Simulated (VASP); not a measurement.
# CuI, self-consistent run: which settings are enough?

CuI, sheet, 4 atoms in the cell. SCAN; PAW potentials I, Cu (PBE set). VASP 6.6.1.

Wanted: energy within 1 meV/atom.

What the run is for: comparing ways to reach the ground state; Accuracy asked: standard.

POSCAR:
```
CuI
1.0
    4.0901961900      0.0000000000      0.0000000000
    0.0000000000     -4.0901961900      0.0000000000
    0.0000000000      0.0000000000    -19.3669992164
I Cu
2 2
Direct
    0.0000000000      0.0000000000      0.5869261980
    0.5000000000      0.5000000000      0.4130738020
    0.5000000000      0.0000000000      0.5000000000
    0.0000000000      0.5000000000      0.5000000000
```

## Way to the ground state (with a PBE run first, the time holds both)

| Way to the ground state (with a PBE run first, the time holds both) | Energy less reference (meV/atom) | Time (s) |
|---|---|---|
| plain run (ALGO Normal) | no result | 425 |
| PBE orbitals, then all bands at once (ALGO All, ISEARCH 1) | 0.0 | 183 |
| PBE orbitals, then ALGO Normal | 0.0 | 115 |
| ALGO Fast | 0.0 | 380 |
| all bands at once from scratch | 0.0 | 161 |
| PBE orbitals, then damped steps (TIME 0.2) | 0.0 | 169 |
| PBE orbitals, then damped steps (TIME 0.5) | 0.0 | 322 |
| linear mixing | 0.0 | 105 |
| slow linear mixing | 0.0 | 224 |
| more empty bands | 0.0 | 681 |
| kinetic-energy density not mixed (LMIXTAU F) | 0.0 | 114 |

## Question

For each series: keep the first row unless others stay within half of the tolerance and take at least 30 % less time, and then take the fastest.

## Answer

- Way to the ground state (with a PBE run first, the time holds both): linear mixing

## The input

INCAR:
```
SYSTEM = CuI
ALGO = Normal
AMIX = 0.2
BMIX = 1E-4
DIPOL = 0.5 0.5 0.500
EDIFF = 1E-6
EFERMI = MIDGAP
ENCUT = 440
GGA_COMPAT = .FALSE.
IDIPOL = 3
ISIF = 0
ISMEAR = 0
LASPH = .TRUE.
LCHARG = .FALSE.
LDIPOL = .TRUE.
LMIXTAU = .TRUE.
LREAL = .FALSE.
LWAVE = .FALSE.
METAGGA = SCAN
NELM = 100
NELMDL = -8
PREC = Accurate
SIGMA = 0.03
```

KPOINTS:
```
k-points
0
Gamma
  4 4 1
```

Commands:
```
cat potpaw_PBE.64/I/POTCAR potpaw_PBE.64/Cu/POTCAR > POTCAR
mpirun -np 1 vasp_std > vasp.out
```

The chosen input took VASP 6.6.1 105 s on 1 core (Intel Xeon 6975P-C (Granite Rapids)), a shared host.
